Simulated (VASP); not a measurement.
# LaNi2P2: cell size against the level of theory

Aim: relax LaNi2P2 at several levels and hold each cell against experiment. The levels: PBEsol, LDA, PBE, r2SCAN and PBEsol + D3(BJ). The start is a cell from a database of measured crystal structures.

Main program and level: VASP 6.6.1; PBEsol, spin-polarised from a ferromagnetic start; plane waves and PAW (La, Ni, P), in the first sound run; inputs show where later runs differ.

Report form: the programs' logs are mostly left out.

## Step 1: Starting point

Before any relaxation, the start is as follows. The structure is tetragonal, space group I4/mmm (No. 139). The conventional cell has a = 4.007 Å, b = 4.007 Å, c = 9.632 Å, α = 90.00°, β = 90.00°, γ = 90.00°. Nearest to La lie 10 P at 3.07 to 3.62 Å and 8 Ni at 3.13 Å. Ni has 4 P at 2.34 Å and 4 Ni at 2.83 Å and 4 La at 3.13 Å nearest. Nearest to P lie 4 Ni at 2.34 Å and 1 P at 2.39 Å and 5 La at 3.07 to 3.62 Å. Farther neighbours are not listed.

As a file:

```xyz
5
Lattice="-4.0070 0.0000 0.0000 0.0000 4.0070 0.0000 2.0035 -2.0035 -4.8160" Properties=species:S:1:pos:R:3 pbc="T T T"
La    0.0000    0.0000    0.0000
Ni   -2.0035    0.0000   -2.4080
Ni    0.0000    2.0035   -2.4080
P    -2.0035    2.0035   -1.1944
P     0.0000    0.0000   -3.6216
```

## Step 2: Relaxation with PBEsol

The start need not lie at this functional's minimum. ISIF = 3 frees volume, shape and positions, and EDIFFG sets the threshold on forces and stress at which the search stops. PBEsol restores the gradient expansion of exchange and is tuned for the cells of solids.

Input file INCAR:

```
SYSTEM = LaNi2P2
PREC = Accurate
ENCUT = 520
EDIFF = 1E-06
NELM = 150
ISMEAR = -1
SIGMA = 0.05
LREAL = .FALSE.
ALGO = Normal
GGA = PS
NBANDS = 31
ISPIN = 2
MAGMOM = 0 1 1 0 0
LASPH = .TRUE.
LMAXMIX = 6
AMIX = 0.2
BMIX = 1E-04
AMIX_MAG = 0.8
BMIX_MAG = 1E-04
LORBIT = 11
LWAVE = .FALSE.
LCHARG = .FALSE.
KPAR = 2
IBRION = 2
NSW = 60
ISIF = 3
EDIFFG = -0.01
```

Input file POSCAR:

```
LaNi2P2
1.0
   -4.0070000000      0.0000000000      0.0000000000
    0.0000000000      4.0070000000      0.0000000000
    2.0035000000     -2.0035000000     -4.8160000000
La Ni P
1 2 2
Direct
    0.0000000000      0.0000000000      0.0000000000
    0.7500000000      0.2500000000      0.5000000000
    0.2500000000      0.7500000000      0.5000000000
    0.6240000000      0.6240000000      0.2480000000
    0.3760000000      0.3760000000      0.7520000000
```

Input file KPOINTS:

```
Automatic mesh
0
Gamma
6 6 6
0 0 0
```

Potentials, in the order of the species: La, Ni and P (PBE family, release 64).

On the command line:

```bash
mpirun -np 2 vasp_std
```

Run time: 7.6 min. Hardware: 2 MPI ranks of Intel Xeon 6975P-C (Granite Rapids), shared host; peak memory 0.62 GiB; 14 min of CPU time.

The moments of the start collapse, so the state is non-magnetic; other starts or orders were not tried. The k-mesh is coarse for a metal. The PAW data sets were made with PBE, which is usual practice but a small mismatch for other functionals. The run keeps the 16 symmetry operations of its start, so it cannot find a distortion of lower symmetry.

Step by step:

| step | energy less that of the first step (eV) | largest force (eV/Å) | pressure (GPa) | volume (Å³) |
| --- | --- | --- | --- | --- |
| 1 | 0.0000 | 0.8291 | -6.16 | 77.33 |
| 2 | -0.0201 | 0.0215 | 8.13 | 70.86 |
| 3 | -0.0897 | 0.4463 | 0.78 | 73.78 |
| 4 | -0.0897 | 0.4369 | 0.96 | 73.71 |
| 5 | -0.1062 | 0.1891 | 0.44 | 74.07 |
| 6 | -0.1105 | 0.0192 | 0.24 | 74.35 |
| 7 | -0.1105 | 0.0019 | 0.34 | 74.38 |
| 8 | -0.1105 | 0.0104 | 0.25 | 74.40 |
| 9 | -0.1106 | 0.0177 | -0.30 | 74.66 |
| 10 | -0.1107 | 0.0070 | -0.06 | 74.56 |
| 11 | -0.1108 | 0.0059 | -0.08 | 74.56 |

| conventional cell, symmetrised | before | after | change |
| --- | --- | --- | --- |
| a (Å) | 4.007 | 3.968 | -1.0 % |
| b (Å) | 4.007 | 3.968 | -1.0 % |
| c (Å) | 9.632 | 9.469 | -1.7 % |
| volume (Å³/atom) | 15.47 | 14.91 | -3.6 % |

The atoms that moved most (Å, as changes of fractional coordinates times the final cell):

| atom | dx | dy | dz | length |
| --- | --- | --- | --- | --- |
| P4 | 0.000 | 0.000 | -0.063 | 0.063 |
| P5 | 0.000 | 0.000 | 0.063 | 0.063 |

Final coordinates:

```cif
data_structure
_symmetry_space_group_name_H-M 'P 1'
_symmetry_Int_Tables_number 1
_cell_length_a 3.9683
_cell_length_b 3.9683
_cell_length_c 5.5035
_cell_angle_alpha 111.133
_cell_angle_beta 111.133
_cell_angle_gamma 90.000
_cell_volume 74.56
loop_
_atom_site_label
_atom_site_type_symbol
_atom_site_fract_x
_atom_site_fract_y
_atom_site_fract_z
_atom_site_occupancy
La1 La 0.00000 0.00000 0.00000 1
Ni2 Ni 0.75000 0.25000 0.50000 1
Ni3 Ni 0.25000 0.75000 0.50000 1
P4 P 0.63068 0.63068 0.26136 1
P5 P 0.36932 0.36932 0.73864 1
```

Numbers from this step:

| Quantity | Value |
| --- | --- |
| electrons | 41 |
| bands | 31 |
| irreducible k-points | 30 |
| symmetry operations | 16 |
| free energy (TOTEN) | -34.57 eV |
| energy at zero smearing | -34.57 eV |
| Fermi energy | 10.65 eV |
| pressure | -0.07682 GPa |
| metallic | yes |
| SCF cycles over all ionic steps | 107 |

The spin moment in the PAW sphere vanishes on all atoms.

It ends with a largest force of 0.006 eV/Å and a pressure of -0.08 GPa. The volume lies -3.6 % from that of the database's start, which holds the thermal and zero-point expansion of its experiment. The conventional cell has a = 3.968 and c = 9.469 Å.

## Step 3: Relaxation with LDA

This step: LDA, spin-polarised from a ferromagnetic start; plane waves and PAW (La, Ni, P) (VASP 6.6.1).

LDA, the lowest rung, knows the local density alone.

Changes to INCAR since step 2:

```diff
@@ -9,3 +9,3 @@
 ALGO = Normal
-GGA = PS
+GGA = CA
 NBANDS = 31
```

POSCAR is that of step 2.

KPOINTS is that of step 2.

On the command line:

```bash
mpirun -np 2 vasp_std
```

The job ended after 9.8 min (2 MPI ranks; peak memory 0.5 GiB; 16 min of CPU time).

The PAW data sets were made with PBE, though LDA sets exist; this is a small mismatch.

The steps of the relaxation:

| step | energy less that of the first step (eV) | largest force (eV/Å) | pressure (GPa) | volume (Å³) |
| --- | --- | --- | --- | --- |
| 1 | 0.0000 | 0.9760 | -8.62 | 77.33 |
| 2 | -0.0155 | 0.1040 | 12.46 | 68.38 |
| 3 | -0.1668 | 0.5034 | 0.74 | 72.50 |
| 4 | -0.1668 | 0.4912 | 0.99 | 72.40 |
| 5 | -0.1866 | 0.2088 | 0.57 | 72.75 |
| 6 | -0.1916 | 0.0038 | 0.37 | 73.03 |
| 7 | -0.1917 | 0.0053 | 0.38 | 73.04 |
| 8 | -0.1917 | 0.0347 | -0.49 | 73.42 |
| 9 | -0.1919 | 0.0167 | -0.12 | 73.25 |
| 10 | -0.1919 | 0.0134 | -0.05 | 73.23 |
| 11 | -0.1921 | 0.0102 | 0.06 | 73.23 |
| 12 | -0.1921 | 0.0069 | 0.11 | 73.22 |
| 13 | -0.1920 | 0.0103 | -0.14 | 73.34 |
| 14 | -0.1921 | 0.0087 | 0.01 | 73.25 |

| conventional cell, symmetrised | before | after | change |
| --- | --- | --- | --- |
| a (Å) | 4.007 | 3.944 | -1.6 % |
| b (Å) | 4.007 | 3.944 | -1.6 % |
| c (Å) | 9.632 | 9.419 | -2.2 % |
| volume (Å³/atom) | 15.47 | 14.65 | -5.3 % |

The atoms that moved most (Å, as changes of fractional coordinates times the final cell):

| atom | dx | dy | dz | length |
| --- | --- | --- | --- | --- |
| P5 | 0.000 | 0.000 | 0.070 | 0.070 |
| P4 | 0.000 | 0.000 | -0.070 | 0.070 |

Final coordinates:

```xyz
5
Lattice="-3.9440 0.0000 0.0000 0.0000 3.9440 0.0000 1.9720 -1.9720 -4.7093" Properties=species:S:1:pos:R:3 pbc="T T T"
La    0.0000    0.0000    0.0000
Ni   -1.9720    0.0000   -2.3546
Ni    0.0000    1.9720   -2.3546
P    -1.9720    1.9720   -1.2376
P     0.0000    0.0000   -3.4717
```

This step gave:

```
free energy (TOTEN)             : -36.38 eV
energy at zero smearing         : -36.37 eV
Fermi energy                    : 10.75 eV
pressure                        : 0.007072 GPa
SCF cycles over all ionic steps : 122
```

It ends at 14.65 Å³/atom, -5.3 % from the start, with 0.01 GPa left. The conventional cell has a = 3.944 and c = 9.419 Å.

## Step 4: Relaxation with PBE

This step: PBE, spin-polarised from a ferromagnetic start; plane waves and PAW (La, Ni, P) (VASP 6.6.1).

PBE, the usual starting point, adds the gradient of the density.

Changes to INCAR since step 3:

```diff
@@ -9,3 +9,3 @@
 ALGO = Normal
-GGA = CA
+GGA = PE
 NBANDS = 31
```

POSCAR is that of step 3.

KPOINTS is that of step 3.

On the command line:

```bash
mpirun -np 2 vasp_std
```

It took 7.5 min on 2 MPI ranks; peak memory 0.64 GiB.

The steps of the relaxation:

| step | energy less that of the first step (eV) | largest force (eV/Å) | pressure (GPa) | volume (Å³) |
| --- | --- | --- | --- | --- |
| 1 | 0.0000 | 0.6591 | -0.52 | 77.33 |
| 2 | -0.0313 | 0.2999 | 0.73 | 76.77 |
| 3 | -0.0365 | 0.1025 | 1.62 | 76.46 |
| 4 | -0.0414 | 0.0360 | -1.02 | 78.14 |
| 5 | -0.0431 | 0.0546 | -0.14 | 77.55 |
| 6 | -0.0431 | 0.0543 | -0.23 | 77.57 |
| 7 | -0.0436 | 0.0097 | 0.01 | 77.56 |
| 8 | -0.0437 | 0.0082 | 0.01 | 77.56 |
| 9 | -0.0437 | 0.0106 | 0.01 | 77.56 |
| 10 | -0.0438 | 0.0046 | 0.08 | 77.57 |
| 11 | -0.0438 | 0.0002 | -0.02 | 77.57 |

| conventional cell, symmetrised | before | after | change |
| --- | --- | --- | --- |
| a (Å) | 4.007 | 4.015 | +0.2 % |
| b (Å) | 4.007 | 4.015 | +0.2 % |
| c (Å) | 9.632 | 9.622 | -0.1 % |
| volume (Å³/atom) | 15.47 | 15.51 | +0.3 % |

The atoms that moved most (Å, as changes of fractional coordinates times the final cell):

| atom | dx | dy | dz | length |
| --- | --- | --- | --- | --- |
| P4 | 0.000 | 0.000 | -0.070 | 0.070 |
| P5 | 0.000 | 0.000 | 0.070 | 0.070 |

The relaxed structure:

```xyz
5
Lattice="-4.0154 0.0000 0.0000 0.0000 4.0154 0.0000 2.0077 -2.0077 -4.8111" Properties=species:S:1:pos:R:3 pbc="T T T"
La    0.0000    0.0000    0.0000
Ni   -2.0077    0.0000   -2.4055
Ni    0.0000    2.0077   -2.4055
P    -2.0077    2.0077   -1.2634
P     0.0000    0.0000   -3.5477
```

It ends at 15.51 Å³/atom, +0.3 % from the start, with -0.02 GPa left. The conventional cell has a = 4.015 and c = 9.622 Å.

## Step 5: Relaxation with r2SCAN

This step: r2SCAN, spin-polarised from a ferromagnetic start; plane waves and PAW (La, Ni, P) (VASP 6.6.1).

r2SCAN adds the kinetic-energy density, costs more than a GGA and is run with LASPH.

Changes to INCAR since step 4:

```diff
@@ -9,3 +9,4 @@
 ALGO = Normal
-GGA = PE
+METAGGA = R2SCAN
+LASPH = .TRUE.
 NBANDS = 31
@@ -13,3 +14,2 @@
 MAGMOM = 0 1 1 0 0
-LASPH = .TRUE.
 LMAXMIX = 6
```

POSCAR is that of step 4.

KPOINTS is that of step 4.

On the command line:

```bash
mpirun -np 2 vasp_std
```

Elapsed: 51 min, on 2 MPI ranks; peak memory 0.64 GiB; 1.5 h of CPU time.

Step by step:

| step | energy less that of the first step (eV) | largest force (eV/Å) | pressure (GPa) | volume (Å³) |
| --- | --- | --- | --- | --- |
| 1 | 0.0000 | 0.8848 | -2.50 | 77.33 |
| 2 | -0.0511 | 0.3217 | 3.11 | 74.65 |
| 3 | -0.0528 | 0.4106 | 2.26 | 75.03 |
| 4 | -0.0818 | 0.1203 | 0.54 | 76.22 |
| 5 | -0.0838 | 0.0382 | -0.01 | 76.64 |
| 6 | -0.0865 | 0.0309 | 0.07 | 76.71 |
| 7 | -0.0884 | 0.0262 | 0.17 | 76.81 |
| 8 | -0.0889 | 0.0508 | 0.52 | 76.99 |
| 9 | -0.0897 | 0.0858 | -0.57 | 77.75 |
| 10 | -0.0899 | 0.0752 | -0.18 | 77.51 |
| 11 | -0.0899 | 0.0780 | -0.22 | 77.55 |
| 12 | -0.0907 | 0.0344 | -0.31 | 77.69 |
| 13 | -0.0909 | 0.0158 | -0.19 | 77.75 |
| 14 | -0.0909 | 0.0258 | -0.24 | 77.86 |
| 15 | -0.0909 | 0.0007 | -0.16 | 77.80 |
| 16 | -0.0909 | 0.0060 | -0.21 | 77.81 |
| 17 | -0.0909 | 0.0377 | 0.42 | 77.53 |
| 18 | -0.0911 | 0.0215 | 0.12 | 77.67 |
| 19 | -0.0911 | 0.0198 | 0.08 | 77.70 |
| 20 | -0.0912 | 0.0036 | 0.01 | 77.73 |

| conventional cell, symmetrised | before | after | change |
| --- | --- | --- | --- |
| a (Å) | 4.007 | 3.977 | -0.8 % |
| b (Å) | 4.007 | 3.977 | -0.8 % |
| c (Å) | 9.632 | 9.830 | +2.1 % |
| volume (Å³/atom) | 15.47 | 15.55 | +0.5 % |

The atoms that moved most (Å, as changes of fractional coordinates times the final cell):

| atom | dx | dy | dz | length |
| --- | --- | --- | --- | --- |
| P4 | 0.000 | 0.000 | -0.135 | 0.135 |
| P5 | 0.000 | 0.000 | 0.135 | 0.135 |

The relaxed structure:

```xyz
5
Lattice="-3.9767 0.0000 0.0000 0.0000 3.9767 0.0000 1.9883 -1.9883 -4.9151" Properties=species:S:1:pos:R:3 pbc="T T T"
La    0.0000    0.0000    0.0000
Ni   -1.9883    0.0000   -2.4575
Ni    0.0000    1.9883   -2.4575
P    -1.9883    1.9883   -1.3538
P     0.0000    0.0000   -3.5613
```

It ends at 15.55 Å³/atom, +0.5 % from the start, with 0.01 GPa left. The conventional cell has a = 3.977 and c = 9.830 Å.

## Step 6: Relaxation with PBEsol + D3(BJ)

This step: PBEsol with D3(BJ), spin-polarised from a ferromagnetic start; plane waves and PAW (La, Ni, P) (VASP 6.6.1).

A dispersion term adds the long-range attraction that semilocal functionals lack. D3 with Becke-Johnson damping keeps a finite attraction at short range.

Changes to INCAR since step 5:

```diff
@@ -9,4 +9,4 @@
 ALGO = Normal
-METAGGA = R2SCAN
-LASPH = .TRUE.
+GGA = PS
+IVDW = 12
 NBANDS = 31
@@ -14,2 +14,3 @@
 MAGMOM = 0 1 1 0 0
+LASPH = .TRUE.
 LMAXMIX = 6
```

POSCAR is that of step 5.

KPOINTS is that of step 5.

On the command line:

```bash
mpirun -np 2 vasp_std
```

Elapsed: 7.4 min, on 2 MPI ranks; peak memory 0.69 GiB.

It ends at 14.36 Å³/atom, -7.1 % from the start, with 0.00 GPa left. The conventional cell has a = 3.925 and c = 9.323 Å. Against plain PBEsol, the dispersion term moves a by -1.1 % and c by -1.5 %.

## Step 7: The cells as a table

This step: relaxed cells at several levels; plane waves and PAW (VASP 6.6.1).

Derived from the runs above.

Lengths are those of the conventional cell; cost is the wall time of each run, as given at its step, times its ranks, without the set-up around it. Results by level, by row:

| level | volume (Å³/atom) | change from the start (%) | a (Å) | c (Å) | largest site moment (μB) | cost (core minutes) |
| --- | --- | --- | --- | --- | --- | --- |
| PBEsol | 14.91 | -3.6 | 3.968 | 9.469 | 0 | 15.2 |
| LDA | 14.65 | -5.3 | 3.944 | 9.419 | 0 | 19.7 |
| PBE | 15.51 | 0.3 | 4.015 | 9.622 | 0 | 15 |
| r2SCAN | 15.55 | 0.5 | 3.977 | 9.83 | 0 | 101 |
| PBEsol + D3(BJ) | 14.36 | -7.1 | 3.925 | 9.323 | 0 | 14.9 |

## Step 8: Outcome

```
volume, PBEsol          : 14.91 Å³/atom
volume, LDA             : 14.65 Å³/atom
volume, PBE             : 15.51 Å³/atom
volume, r2SCAN          : 15.55 Å³/atom
volume, PBEsol + D3(BJ) : 14.36 Å³/atom
```

**Reading.** For LaNi2P2 the levels give volumes between 14.36 Å³/atom (PBEsol + D3(BJ)) and 15.55 Å³/atom (r2SCAN), a spread of 8.2 %, while the cost of the finished runs spans a factor of 6.8. Against the volume of the start, a cell from experiment, PBE comes nearest (+0.3 %) and PBEsol + D3(BJ) lies farthest (-7.1 %); thermal expansion is in that cell alone. Within 2 % of it: PBE and r2SCAN. The costs hold the number of ionic steps as well as the price of the functional. Against the listed lengths the levels give a from -2.1 % to +0.2 % and c from -3.2 % to +2.1 %. All runs lost the moments they were started with, so they describe a non-magnetic state; an order that doesn't fit this cell would change the volume. Adding D3(BJ) to PBEsol changes the volume by -3.7 % (a by -1.1 % and c by -1.5 %). Within 0.02 Å all end in space group I4/mmm; the runs can't lower the symmetry of the start. The k-sampling is coarse for a metal, so the Fermi level, moments, pressures and the shape of the cell carry errors. Only the typed magnetic starts were tried, so the magnetic ground state may differ and with it the other results. Each is a single relaxation on the plane waves of the start cell, so larger changes of volume carry a basis-set error that was not tested here. Zero-point and thermal expansion are not included.

[Lines on the potential files, build, host, timing and source positions are cut from VASP's logs without a mark.]

[Logs are printed without paths, hosts, clocks, repeated set-up lines and the standing remarks that a program may print on its own settings, such as how far it seeks lower states.]

[Hosts, paths, dates, database ids (printed as entryN), source tags and the programs' standing remarks are cut or masked in the printed files.]

[A measured line is paired with the nearest computed mode of its activity, which favours agreement.]

[In band tables of VASP the shares of atoms and orbitals are scaled to a sum of 1 inside the atoms' spheres.]
